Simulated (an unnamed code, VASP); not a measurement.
# CoSi2 in two plane-wave programs

Wanted: the spread between two codes on one cell, functional and k mesh. The cell is taken from a series of runs on this material, whose earlier steps may have relaxed, scaled, displaced or heated it; both programs get it as it stands.

Calculated with the unnamed code; plane waves, with VASP 6.6.1 beside it; PBEsol.

### Step 1. Starting point

It takes space group I4/mmm (No. 139, tetragonal). Conventional cell: a = 3.701 Å, b = 3.701 Å, c = 5.525 Å, α = 90.00°, β = 90.00°, γ = 90.00°. Nearest to Si lie 4 Co at 2.31 Å. Nearest to Co lie 8 Si at 2.31 Å. Farther neighbours are not listed.

As a file:

```cif
data_structure
_symmetry_space_group_name_H-M 'P 1'
_symmetry_Int_Tables_number 1
_cell_length_a 3.8053
_cell_length_b 3.8053
_cell_length_c 3.7011
_cell_angle_alpha 60.902
_cell_angle_beta 60.902
_cell_angle_gamma 58.195
_cell_volume 37.84
loop_
_atom_site_label
_atom_site_type_symbol
_atom_site_fract_x
_atom_site_fract_y
_atom_site_fract_z
_atom_site_occupancy
Si1 Si 0.25000 0.25000 0.25000 1
Si2 Si 0.75000 0.75000 0.75000 1
Co3 Co 0.00000 0.00000 0.00000 1
```

### Step 2. The unnamed code: zone-centre phonons, PBEsol

The unnamed code runs on its PAW soft_1 files.

Second derivatives magnify differences that forces hide, and they need a tight electronic threshold.

input.yaml reads:

```yaml
crystal:
  lattice:
    - [0.0, 2.6170422427, 2.7625260238]
    - [2.6170422427, 0.0, 2.7625260238]
    - [2.6170422427, 2.6170422427, 0.0]
  atoms:
    - { symbol: Si, position: [0.25, 0.25, 0.25] }
    - { symbol: Si, position: [0.75, 0.75, 0.75] }
    - { symbol: Co, position: [0.0, 0.0, 0.0] }
kpoints:
  mp_grid: { grid: [16, 16, 16] }
hamiltonian:
  xc: pbesol
  pseudopotentials: { kind: paw, paw: { folder: soft_1 }, xc_functional: pbe }
scf:
  occupations: { method: methfessel_paxton, width: 0.2 }
output:
  eigenvalues: true
phonons:
  method: dfpt
```

Launch:

```bash
$ dft run input.yaml --threads 4 --pin off --max-ram 10240MiB --backend cpu --events-out ev --progress --plain --runs-dir out
```

Numbers of over 12 decimals in the logs are rounded to 6 here.

The program printed:

```text
zone centre: on kpoints.mp_grid the ground state, and the responses unless they are solved on pairs of k-points, stand on 621 of the mesh's 4096 k-points, reduced under 4 symmetry operations, with k and −k counted as one. Each operation leaves every solved displacement unchanged or reverses it
Engine: dft, x86_64-unknown-linux-gnu
Pseudopotentials: kind: paw
Pseudopotential: Si, paw, valence charge 4, recommended cutoff 420 eV (normal), soft_1/Si.paw
Pseudopotential: Co, paw, valence charge 17, recommended cutoff 420 eV (normal), soft_1/Co.paw
Functional definition: PBEsol
  exchange = pbesol_x
  correlation = pbesol_c
Crystal: 3 atoms, lattice volume = 37.841 Å³
Basis set: ecut = 420 eV, 741 PW (Γ), exchange–correlation on 54×54×54 points (8 copies of the dense FFT grid, shifted against one another)
Bands: 17, of which v1, the nominal top of the filled ones, is band 13 counted from 1 (12 counted from 0)
Symmetry: 16 space group operations
k-points: 621 of 4096 (irreducible under 4 space group operations, time reversal used)
Non-local potential: Si, projectors of the file, l = 0: 2, l = 1: 2, l = 2: 1
Non-local potential: Co, projectors of the file, l = 0: 3, l = 1: 2, l = 2: 3, l = 3: 1
PAW form: soft (Blöchl's): semilocal exchange-correlation on the pseudo side does not see the compensation charge
PAW frozen core: Si, regenerated for the run's functional, and the local potential with it (the file was generated under x = pbe(κ = 0.804, μ = 0.219515), c = pbe(β = 0.066725))
PAW frozen core: Co, regenerated for the run's functional, and the local potential with it (the file was generated under x = pbe(κ = 0.804, μ = 0.219515), c = pbe(β = 0.066725))
PAW one-centre angular grid: Si, 110 points (default); XC on 64 Gauss nodes
PAW one-centre angular grid: Co, 590 points (default); XC on 64 Gauss nodes
Initial density: superposition of atomic densities (chi_scale 0.1, normalization cell, long waves kept (reshape's long-wave potential 0.00 eV rms))
Initial wavefunctions: pseudopotential atomic-orbital guess
Functional: x = pbesol(κ = 0.804, μ = 0.123457), c = pbesol(β = 0.046)
SCF iter   1: F=—  HF=-6338.930581 eV  |F-HF|=—  |Δ(HF+E_count)|=         —  Δρ=1.39e-1  dr2=8.11e0  ethr=3.10e-3  ⟨swp⟩=5.2  Hψ=53652  notcnv=0
preconditioner: auto → Kerker (q_TF=auto, 2.546 Å⁻¹)  [metal: Δε(μ)=0.010 eV  Ē_g=8.821 eV  σ=0.200 eV  W_gap=0.04  n_scr=14 (ndim 8)  ℏωp=24.9 eV  f_vac=0.000  D(μ)=0.85/eV (n_scr^D=0)]
SCF iter   2: F=—  HF=-6338.187447 eV  |F-HF|=—  |Δ(HF+E_count)|=   7.43e-1  S|Δr|=    0.00e0  Δρ=5.90e-2  dr2=2.05e0  ethr=3.10e-3  ⟨swp⟩=2.6  Hψ=21663  notcnv=0  defer=112
SCF iter   3: F=—  HF=-6337.727273 eV  |F-HF|=—  |Δ(HF+E_count)|=   4.60e-1  S|Δr|=    0.00e0  Δρ=2.06e-2  dr2=2.26e-1  ethr=3.10e-3  ⟨swp⟩=2.1  Hψ=18455  notcnv=0  defer=112
SCF iter   4: F=—  HF=-6337.700184 eV  |F-HF|=—  |Δ(HF+E_count)|=   2.71e-2  S|Δr|=    0.00e0  Δρ=9.69e-3  dr2=2.58e-2  ethr=9.04e-4  ⟨swp⟩=1.2  Hψ=15559  notcnv=0  defer=96
SCF iter   5: F=—  HF=-6337.699252 eV  |F-HF|=—  |Δ(HF+E_count)|=   9.32e-4  S|Δr|=    0.00e0  Δρ=3.42e-3  dr2=5.65e-3  ethr=1.03e-4  ⟨swp⟩=1.1  Hψ=10861  notcnv=0  defer=90
SCF iter   6: F=—  HF=-6337.698482 eV  |F-HF|=—  |Δ(HF+E_count)|=   7.70e-4  S|Δr|=    0.00e0  Δρ=8.58e-4  dr2=4.69e-4  ethr=2.26e-5  ⟨swp⟩=1.0  Hψ=10542  notcnv=0  defer=90
SCF iter   7: F=—  HF=-6337.698467 eV  |F-HF|=—  |Δ(HF+E_count)|=   1.42e-5  S|Δr|=    0.00e0  Δρ=1.46e-4  dr2=1.33e-5  ethr=1.87e-6  ⟨swp⟩=2.2  Hψ=15569  notcnv=0  defer=90
SCF iter   8: F=—  HF=-6337.698471 eV  |F-HF|=—  |Δ(HF+E_count)|=   3.60e-6  S|Δr|=    0.00e0  Δρ=1.79e-5  dr2=1.82e-7  ethr=5.31e-8  ⟨swp⟩=2.1  Hψ=13242  notcnv=0  defer=90
SCF iter   9: F=—  HF=-6337.698470 eV  |F-HF|=—  |Δ(HF+E_count)|=   6.05e-7  S|Δr|=    0.00e0  Δρ=4.62e-6  dr2=6.31e-9  ethr=7.27e-10  ⟨swp⟩=2.0  Hψ=15407  notcnv=0  defer=90
SCF iter  10: F=—  HF=-6337.698470 eV  |F-HF|=—  |Δ(HF+E_count)|=  5.09e-10  S|Δr|=    0.00e0  Δρ=5.63e-7  dr2=1.27e-10  ethr=2.52e-11  ⟨swp⟩=2.4  Hψ=16454  notcnv=0  defer=90
SCF iter  11: F=-6337.698470 eV  HF=-6337.698470 eV  |F-HF|=1.82e-12  |Δ(HF+E_count)|=  1.82e-11  S|Δr|=    0.00e0  Δρ=1.44e-7  dr2=7.59e-12  ethr=1.00e-12  ⟨swp⟩=6.7  Hψ=49377  notcnv=0
SCF 1 converged in 11 iterations: F = -6337.698470 eV  dr2 = 7.59e-12
  greatest PAW one-centre occupation: 1.000 electrons in one spin orbital (limit 2), on the Co atom at site 2 (counted from 0), in its partial waves of l = 1
DFPT response loops at Γ: preconditioner auto → Kerker (q_TF=auto, 2.546 Å⁻¹) (partly filled bands, converged f_vac=0.000); β = 1.00, the filter's whole step (`scf.mixing.beta` (0.50) is not read by the response loops under this deck's `scf.mixing.preconditioner`; to damp them name `kerker` or `kerker_dos`, under which they read `scf.mixing.beta`, and type it under 1.00, their step now; both keys bind the ground state too); Broyden in place of MSR1
SCF converged after 11 iterations
Stability not checked: this state was not tested for a lower state beside it, because cold or Methfessel-Paxton smearing, or corrected tetrahedra, fill the levels in a way that the test cannot read (fill_not_monotonic; see scf.lower_state_search)
Free energy (F): -6337.698470 eV
Harris-Foulkes:  -6337.698470 eV  (|F-HF|=1.82e-12)
Internal energy: -6337.698900 eV  (E = F + TS)
E sigma→0 (E₀):  -6337.698578 eV
Entropy (-TS):   0.000430 eV (0.143 meV/atom)
Fermi energy:    12.998717 eV
--- Per-component energies (eV) ---
  E_band       = -280.562950
  E_kinetic    = 385.206781
  E_local      = -3892.534063  (includes V_loc(G=0)·N_el)
  E_nonlocal   = 481.012351
  E_hartree    = 1764.144537
  E_xc         = -208.519106
  E_vxc        = -220.799107  (∫ρ·V_xc dr)
  E_paw        = -2536.539798  (= ΣΔE_a)
  E_vpaw       = -561.738179  (= ΣTr[D̂ρ^β])
  E_aug_tail   = 0.000040  (compensation charges beyond the density's cutoff)
  E_ewald      = -2330.721183
  E_core_change = 0.251541  (= ΣΔE_core)
  E_smearing   = 0.000430  (= −TS)
  E_closure    = -0.000000  (closes the sum)
  Σ components = -6337.698470   (vs F -6337.698470, Δ=0.00e0)
--- Band table (eV; the first three rows and the last of 621) ---
  k-point 0: bands = [... 9 lower, 11.1866, 13.9564, 15.9919, 16.2706, 16.2706, 16.6344, 16.6344, 16.9965]
  k-point 1: bands = [... 9 lower, 11.1670, 14.0027, 15.2123, 15.8781, 15.9537, 16.9261, 17.0661, 17.5276]
  k-point 2: bands = [... 9 lower, 11.1160, 13.6970, 14.7643, 15.3175, 15.3730, 16.9947, 17.5818, 17.9617]
  k-point 620: bands = [... 9 lower, 10.8925, 10.9533, 10.9533, 11.6970, 14.9309, 16.0667, 21.5372, 22.8920]
--- Phonons (Γ-DFPT): 4 representative perturbations + reference, on 621 of 4096 k-points (Σ response iterations 12) ---
  k mesh reduced under 4 symmetry operations, with k and −k counted as one. Each operation leaves every solved displacement unchanged or reverses it
  ASR residual: 5.560e-5 → 0.000e0 eV/Å²; symmetrization residual: 8.593e-7 eV/Å²
  ASR residual per site (eV/Å²): 2.59e-5 2.59e-5 5.56e-5
  Γ frequencies (cm⁻¹): 0.00 0.00 0.00 303.20 334.68 336.87 336.87 354.29 354.29
  non-analytic LO–TO correction: not included (Born effective charges unavailable; polar crystals: no LO–TO splitting at Γ)
```

Run time: 1.8 min. Hardware: 4 threads of Intel Xeon at 2.50GHz (Skylake/Cascade Lake), shared host; peak memory 1.4 GiB.

The column dr2 measures how far the density is from self-consistency, as an energy; F and HF (Harris–Foulkes) agree once it is small.

(Part 1 of 2 ends here.)

[Lines on the potential files, build, host, timing and source positions are cut from VASP's logs without a mark.]

[Logs are printed without paths, hosts, clocks, repeated set-up lines and the standing remarks that a program may print on its own settings, such as how far it seeks lower states.]

[Hosts, paths, dates, database ids (printed as entryN), source tags and the programs' standing remarks are cut or masked in the printed files.]

[VASP runs that did not converge can be left out without a line of their own.]
